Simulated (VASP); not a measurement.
# NiS: cell size against the level of theory

Aim: relax NiS at several levels and hold each cell against experiment. The levels: PBEsol, LDA, PBE, r2SCAN and PBEsol + D3(BJ). The start is a cell from a database of measured crystal structures.

Calculated with VASP 6.6.1; PBEsol, spin-polarised from a ferromagnetic start; plane waves and PAW (Ni, S), in the first sound run; inputs show where later runs differ.

Experimental background.

“Phonons and Anisotropic Thermal Expansion Behaviour of NiX (X = S, Se, Te)” (2019, arxiv:1902.08005) quotes from earlier work for NiS, hexagonal NiAs type (alpha) (bulk crystal, 293 K): lattice constant a (hexagonal a) 3.4395 Å [literature value quoted for comparison]; lattice constant c (hexagonal c) 5.3514 Å [literature value quoted for comparison].

### Step 1. Starting point

Before any relaxation, the start is as follows. The structure is hexagonal, space group P6_3/mmc (No. 194). The conventional cell has a = 3.439 Å, b = 3.439 Å, c = 5.351 Å, α = 90.00°, β = 90.00°, γ = 120.00°. Nearest to Ni lie 6 S at 2.39 Å and 2 Ni at 2.68 Å. S has 6 Ni at 2.39 Å nearest. Farther neighbours and most contacts between anions are not listed.

Structure file:

```xyz
4
Lattice="3.4395 0.0000 0.0000 -1.7197 2.9787 0.0000 0.0000 0.0000 5.3514" Properties=species:S:1:pos:R:3 pbc="T T T"
Ni    0.0000    0.0000    0.0000
Ni    0.0000    0.0000    2.6757
S     0.0000    1.9858    1.3378
S     1.7198    0.9929    4.0136
```

### Step 2. Relaxation with PBEsol

The start need not lie at this functional's minimum. ISIF = 3 frees volume, shape and positions, and EDIFFG sets the threshold on forces and stress at which the search stops. PBEsol restores the gradient expansion of exchange and is tuned for the cells of solids.

The input, INCAR:

```
SYSTEM = NiS
PREC = Accurate
ENCUT = 520
EDIFF = 1E-06
NELM = 100
ISMEAR = -1
SIGMA = 0.05
LREAL = .FALSE.
ALGO = Normal
GGA = PS
NBANDS = 26
ISPIN = 2
MAGMOM = 1 1 0 0
LASPH = .TRUE.
LMAXMIX = 4
LORBIT = 11
LWAVE = .FALSE.
LCHARG = .FALSE.
KPAR = 2
IBRION = 2
NSW = 60
ISIF = 3
EDIFFG = -0.01
```

The input, POSCAR:

```
NiS
1.0
    3.4395000000      0.0000000000      0.0000000000
   -1.7197500000      2.9786943763      0.0000000000
    0.0000000000      0.0000000000      5.3514000000
Ni S
2 2
Direct
    0.0000000000      0.0000000000      0.0000000000
    0.0000000000      0.0000000000      0.5000000000
    0.3333333333      0.6666666667      0.2500000000
    0.6666666667      0.3333333333      0.7500000000
```

The input, KPOINTS:

```
Automatic mesh
0
Gamma
7 7 4
0 0 0
```

The projector-augmented-wave data sets are Ni and S (PBE family, release 64).

On the command line:

```
$ mpirun -np 2 vasp_std
```

Log:

```text
[banner, memory and clock lines left out]
running    2 mpi-ranks, on    1 nodes
 distrk:  each k-point on    1 cores,    2 groups
 distr:  one band on    1 cores,    1 groups

 POSCAR found type information on POSCAR NiS
 POSCAR found :  2 types and       4 ions
|                                                                             |
|               ----> ADVICE to this user running VASP <----                  |
|                                                                             |
|     You enforced a specific xc type in the INCAR file but a different       |
|     [... a line on the potential file left out ...]
|     I HOPE YOU KNOW WHAT YOU ARE DOING!                                     |
|                                                                             |

 LDA part: xc-table for (Slater+PW92), standard interpolation
 POSCAR, INCAR and KPOINTS ok, starting setup
 FFT: planning ... GRIDC
 FFT: planning ... GRID_SOFT
 FFT: planning ... GRID
 WAVECAR not read
 entering main loop
       N       E                     dE             d eps       ncg     rms          rms(c)
DAV:   1     0.212384116801E+03    0.21238E+03   -0.14109E+04  2536   0.141E+03
DAV:   2    -0.490974493722E+01   -0.21729E+03   -0.20123E+03  2566   0.301E+02
DAV:   3    -0.240613844828E+02   -0.19152E+02   -0.18177E+02  3028   0.982E+01
DAV:   4    -0.246604250640E+02   -0.59904E+00   -0.59569E+00  3010   0.169E+01
DAV:   5    -0.246784875506E+02   -0.18062E-01   -0.18055E-01  3318   0.307E+00    0.203E+01
DAV:   6    -0.270630776065E+02   -0.23846E+01   -0.25610E+01  2928   0.938E+01    0.249E+01
DAV:   7    -0.223373241101E+02    0.47258E+01   -0.98707E+00  2978   0.721E+01    0.690E+00
DAV:   8    -0.224288412462E+02   -0.91517E-01   -0.96501E-01  3018   0.690E+00    0.220E+00
DAV:   9    -0.224184180951E+02    0.10423E-01   -0.34681E-02  3438   0.278E+00    0.752E-01
DAV:  10    -0.224178389503E+02    0.57914E-03   -0.47217E-03  3756   0.545E-01    0.293E-01
DAV:  11    -0.224176447963E+02    0.19415E-03   -0.81645E-04  3324   0.209E-01    0.104E-01
DAV:  12    -0.224176463301E+02   -0.15338E-05   -0.88085E-05  3814   0.147E-01    0.489E-02
DAV:  13    -0.224176528957E+02   -0.65656E-05   -0.22731E-05  3114   0.473E-02    0.231E-02
DAV:  14    -0.224176518863E+02    0.10094E-05   -0.40696E-06  2622   0.200E-02    0.858E-03
DAV:  15    -0.224176521405E+02   -0.25422E-06   -0.11269E-06  1644   0.106E-02
   1 F= -.22417652E+02 E0= -.22405472E+02  d E =-.224177E+02  mag=     0.0003
 curvature:   0.00 expect dE= 0.000E+00 dE for cont linesearch  0.000E+00
 trial: gam= 0.00000 g(F)=  0.281E-47 g(S)=  0.409E+00 ort = 0.000E+00 (trialstep = 0.100E+01)
 search vector abs. value=  0.409E+00
 bond charge predicted
       N       E                     dE             d eps       ncg     rms          rms(c)
DAV:   1    -0.284474159345E+02   -0.60298E+01   -0.60498E+01  2814   0.105E+02    0.228E+01
DAV:   2    -0.299873292101E+02   -0.15399E+01   -0.45412E+01  2802   0.132E+02    0.229E+01
DAV:   3    -0.225946954763E+02    0.73926E+01   -0.16089E+01  2904   0.958E+01    0.481E+00
DAV:   4    -0.225750413724E+02    0.19654E-01   -0.22975E+00  2592   0.756E+00    0.336E+00
DAV:   5    -0.225035304659E+02    0.71511E-01   -0.71894E-02  3432   0.522E+00    0.204E+00
DAV:   6    -0.224914600683E+02    0.12070E-01   -0.23506E-02  3840   0.192E+00    0.465E-01
DAV:   7    -0.224900432457E+02    0.14168E-02   -0.44926E-03  2666   0.476E-01    0.233E-01
DAV:   8    -0.224900998899E+02   -0.56644E-04   -0.25620E-04  2978   0.105E-01    0.225E-01
DAV:   9    -0.224898266137E+02    0.27328E-03   -0.81510E-04  2696   0.184E-01    0.297E-01
DAV:  10    -0.224898011822E+02    0.25431E-04   -0.30020E-04  3788   0.283E-01    0.320E-01
DAV:  11    -0.224897496356E+02    0.51547E-04   -0.61447E-05  3294   0.727E-02    0.210E-01
DAV:  12    -0.224897331256E+02    0.16510E-04   -0.69548E-05  2982   0.453E-02    0.638E-02
DAV:  13    -0.224897325907E+02    0.53488E-06   -0.80486E-06  3400   0.395E-02
   2 F= -.22489733E+02 E0= -.22479304E+02  d E =-.720805E-01  mag=    -0.0000
[...]
3 F= -.22549494E+02 E0= -.22538505E+02  d E =-.131842E+00  mag=     0.0000
[...]
4 F= -.22558129E+02 E0= -.22546876E+02  d E =-.863516E-02  mag=    -0.0000
[...]
5 F= -.22563408E+02 E0= -.22552231E+02  d E =-.139142E-01  mag=     0.0000
 curvature:  -1.24 expect dE=-0.107E-03 dE for cont linesearch -0.493E-04
 ZBRENT: extrapolating
 opt :   2.3659  next Energy=   -22.563455 (dE=-0.140E-01)
 bond charge predicted
       N       E                     dE             d eps       ncg     rms          rms(c)
DAV:   1    -0.225637929065E+02   -0.38431E-03   -0.13100E-02  2726   0.728E-01    0.142E-01
DAV:   2    -0.225636058685E+02    0.18704E-03   -0.68809E-04  3180   0.470E-01    0.997E-02
DAV:   3    -0.225635201212E+02    0.85747E-04   -0.37491E-04  2934   0.394E-01    0.654E-02
DAV:   4    -0.225634477580E+02    0.72363E-04   -0.76059E-05  3414   0.167E-01    0.728E-03
DAV:   5    -0.225634486430E+02   -0.88497E-06   -0.18534E-05  2850   0.403E-02    0.462E-03
DAV:   6    -0.225634485878E+02    0.55188E-07   -0.34175E-07  1340   0.760E-03
   6 F= -.22563449E+02 E0= -.22552292E+02  d E =-.139544E-01  mag=    -0.0000
 curvature:  -1.17 expect dE=-0.280E-04 dE for cont linesearch -0.605E-06
 trial: gam= 0.00169 g(F)=  0.434E-46 g(S)=  0.238E-04 ort =-0.777E-04 (trialstep = 0.121E+01)
 search vector abs. value=  0.236E-04
 reached required accuracy - stopping structural energy minimisation
```

The job ended after 2.5 min (2 MPI ranks of Intel Xeon Platinum 8259CL at 2.50GHz (Skylake/Cascade Lake), shared host; peak memory 0.45 GiB).

The logs omit lines about the potential files and the build; timing stands in the text.

From OUTCAR (step 2):

```text
ion  position               nearest neighbor table
   1  0.000  0.000  0.000-   3 2.39   4 2.39   3 2.39   4 2.39   4 2.39   3 2.39   2 2.68   2 2.68

  LATTYP: Found a hexagonal cell.
 ALAT       =     3.4395000000
 C/A-ratio  =     1.5558656782

 Subroutine GETGRP returns: Found 24 space group operations
 (whereof 12 operations were pure point group operations)

The static configuration has the point symmetry D_3d.
 The point group associated with its full space group is D_6h.

 Found     24 irreducible k-points:

   k-points           NKPTS =     24   k-points in BZ     NKDIM =     24   number of bands    NBANDS=     26

   dimension x,y,z NGX =    28 NGY =   28 NGZ =   40
   dimension x,y,z NGXF=    56 NGYF=   56 NGZF=   80

   ENCUT  =  520.0 eV  38.22 Ry    6.18 a.u.   6.40  6.40  9.95*2*pi/ulx,y,z

   NELECT =      32.0000    total number of electrons

 k-points in reciprocal lattice and weights: Automatic mesh
   0.00000000  0.00000000  0.00000000       0.005
   0.14285714  0.00000000  0.00000000       0.031
   0.28571429  0.00000000  0.00000000       0.031
   0.42857143  0.00000000  0.00000000       0.031
   0.14285714  0.14285714  0.00000000       0.031
   0.28571429  0.14285714  0.00000000       0.061
   0.42857143  0.14285714  0.00000000       0.031
   0.28571429  0.28571429  0.00000000       0.031
   0.00000000  0.00000000  0.25000000       0.010
[...]
0.42857143  0.14285714  0.50000000       0.031
   0.28571429  0.28571429  0.50000000       0.031

 average (electrostatic) potential at core
       1 -82.0778       2 -82.0778       3 -83.4128       4 -83.4128

 E-fermi :   9.3323

 spin component 1
 k-point     1 :       0.0000    0.0000    0.0000
  band No.  band energies     occupation
    ...
     12       7.6227      1.00000
     13       7.8642      1.00000
     14       7.8642      1.00000
     15       8.7518      0.99999
     16       9.1294      0.98302
     17      10.9914      0.00000
     18      10.9914      0.00000
     19      12.6264      0.00000
     20      14.2059      0.00000
     21      15.8882      0.00000
    ...

 k-point     2 :       0.1429    0.0000    0.0000
  band No.  band energies     occupation
    ...
     11       7.4806      1.00000
     12       7.7878      1.00000
     13       7.8576      1.00000
     14       7.8582      1.00000
     15       9.0531      0.99626
     16       9.4021      0.19848
     17      10.0737      0.00000
     18      10.8327      0.00000
     19      13.8096      0.00000
     20      15.2748      0.00000
    ...

 k-point     3 :       0.2857    0.0000    0.0000
  band No.  band energies     occupation
    ...
     12       7.6926      1.00000
     13       7.7610      1.00000
     14       7.8536      1.00000
     15       8.7293      0.99999
     16       9.0369      0.99729
     17      10.0808      0.00000
     18      10.8895      0.00000
     19      13.9717      0.00000
     20      15.2468      0.00000
     21      15.4469      0.00000
    ...

 k-point     4 :       0.4286    0.0000    0.0000
  band No.  band energies     occupation
    ...
     12       7.4742      1.00000
     13       7.5809      1.00000
     14       7.8781      1.00000
     15       8.1310      1.00000
     16       8.6155      1.00000
     17      10.1350      0.00000
     18      11.1004      0.00000
     19      13.8712      0.00000
     20      14.3452      0.00000
     21      14.7634      0.00000
    ...

 k-point     5 :       0.1429    0.1429    0.0000
  band No.  band energies     occupation
    ...
     11       7.4935      1.00000
     12       7.7289      1.00000
     13       7.8411      1.00000
     14       7.9017      1.00000
     15       8.8972      0.99983
     16       9.8229      0.00005
     17       9.9162      0.00001
     18      10.0362      0.00000
     19      15.2530      0.00000
     20      15.3749      0.00000
    ...

 k-point     6 :       0.2857    0.1429    0.0000
  band No.  band energies     occupation
    ...
     12       7.6411      1.00000
     13       7.6637      1.00000
     14       7.8431      1.00000
     15       8.4465      1.00000
     16       9.0365      0.99731
     17       9.9313      0.00001
     18      10.0960      0.00000
     19      13.7691      0.00000
     20      14.9792      0.00000
     21      15.9180      0.00000
    ...

  Total        0.0220128      0.0220128      0.0317410      0.0000000      0.0000000     -0.0000000
  in kB        0.6919893      0.6919893      0.9978007      0.0000000      0.0000000     -0.0000000
  external PRESSURE =       0.7939264 kB  Pullay stress =       0.0000000 kB

  energy-cutoff  :      520.00
  volume of cell :       50.97
      direct lattice vectors                 reciprocal lattice vectors
     3.407809079  0.000000000  0.000000000     0.293443669  0.169419781  0.000000000
    -1.703904540  2.951249234 -0.000000000     0.000000000  0.338839563  0.000000000
     0.000000000 -0.000000000  5.067638410     0.000000000  0.000000000  0.197330575

 POSITION                                       TOTAL-FORCE (eV/Angst)
 -----------------------------------------------------------------------------------
      1.70390      2.95125     -0.00000        -0.000000     -0.000000      0.000000
      1.70390      2.95125      2.53382        -0.000000     -0.000000      0.000000
     -0.00000      1.96750      1.26691        -0.000000     -0.000000      0.000000
      1.70390      0.98375      3.80073         0.000000      0.000000     -0.000000
 -----------------------------------------------------------------------------------
    total drift:                               -0.000000      0.000000      0.000000

  FREE ENERGIE OF THE ION-ELECTRON SYSTEM (eV)
  ---------------------------------------------------
  free  energy   TOTEN  =       -22.5634485878 eV

  energy  without entropy=      -22.5411355349  energy(sigma->0) =      -22.55229206

 reached required accuracy - stopping structural energy minimisation

 total charge
# of ion       s       p       d       tot
------------------------------------------
    1        0.418   0.520   8.455   9.393
    2        0.418   0.520   8.455   9.393
    3        1.349   2.275   0.000   3.624
    4        1.349   2.275   0.000   3.624
--------------------------------------------------
tot          3.534   5.590  16.909  26.033

 magnetization (x)
# of ion       s       p       d       tot
------------------------------------------
    1       -0.000  -0.000  -0.000  -0.000
    2       -0.000  -0.000  -0.000  -0.000
    3        0.000  -0.000   0.000   0.000
    4        0.000  -0.000   0.000   0.000
--------------------------------------------------
tot         -0.000  -0.000  -0.000  -0.000

[... 1 further part left out ...]
```

The moments of the start collapse, so the state is non-magnetic; other starts or orders were not tried. The k-mesh is coarse for a metal. The PAW data sets were made with PBE, which is usual practice but a small mismatch for other functionals. The run keeps the 24 symmetry operations of its start, so it cannot find a distortion of lower symmetry.

Step by step:

| step | energy less that of the first step (eV) | largest force (eV/Å) | pressure (GPa) | volume (Å³) |
| --- | --- | --- | --- | --- |
| 1 | 0.0000 | 0.0000 | -9.63 | 54.83 |
| 2 | -0.0721 | 0.0000 | 8.96 | 48.54 |
| 3 | -0.1318 | 0.0000 | 0.33 | 50.91 |
| 4 | -0.1405 | 0.0000 | 0.18 | 50.94 |
| 5 | -0.1458 | 0.0000 | 0.12 | 50.96 |
| 6 | -0.1458 | 0.0000 | 0.08 | 50.97 |

| conventional cell, symmetrised | before | after | change |
| --- | --- | --- | --- |
| a (Å) | 3.439 | 3.408 | -0.9 % |
| b (Å) | 3.439 | 3.408 | -0.9 % |
| c (Å) | 5.351 | 5.068 | -5.3 % |
| volume (Å³/atom) | 13.71 | 12.74 | -7.0 % |

The relaxed structure:

```cif
data_structure
_symmetry_space_group_name_H-M 'P 1'
_symmetry_Int_Tables_number 1
_cell_length_a 3.4078
_cell_length_b 3.4078
_cell_length_c 5.0676
_cell_angle_alpha 90.000
_cell_angle_beta 90.000
_cell_angle_gamma 120.000
_cell_volume 50.97
loop_
_atom_site_label
_atom_site_type_symbol
_atom_site_fract_x
_atom_site_fract_y
_atom_site_fract_z
_atom_site_occupancy
Ni1 Ni 0.00000 0.00000 0.00000 1
Ni2 Ni 0.00000 0.00000 0.50000 1
S3 S 0.33333 0.66667 0.25000 1
S4 S 0.66667 0.33333 0.75000 1
```

Numbers from this step:

```yaml
electrons: 32
bands: 26
irreducible_k_points: 24
symmetry_operations: 24
free_energy_toten: -22.56 eV
energy_at_zero_smearing: -22.55 eV
fermi_energy: 9.332 eV
pressure: 0.07939 GPa
metallic: yes
scf_cycles_over_all_ionic_steps: 58
```

The spin moment in the PAW sphere vanishes on all atoms.

It ends with forces that vanish by symmetry and a pressure of 0.08 GPa. The volume lies -7.0 % from that of the database's start, which holds the thermal and zero-point expansion of its experiment. The conventional cell has a = 3.408 and c = 5.068 Å. The moments are lost on the way, which shrinks a magnet's cell; a magnetic solution may have been missed.

(Part 1 of 3 ends here.)

[Lines on the potential files, build, host, timing and source positions are cut from VASP's logs without a mark.]

[Logs are printed without paths, hosts, clocks, repeated set-up lines and the standing remarks that a program may print on its own settings, such as how far it seeks lower states.]

[Hosts, paths, dates, database ids (printed as entryN), source tags and the programs' standing remarks are cut or masked in the printed files.]

[A measured line is paired with the nearest computed mode of its activity, which favours agreement.]

[In band tables of VASP the shares of atoms and orbitals are scaled to a sum of 1 inside the atoms' spheres.]
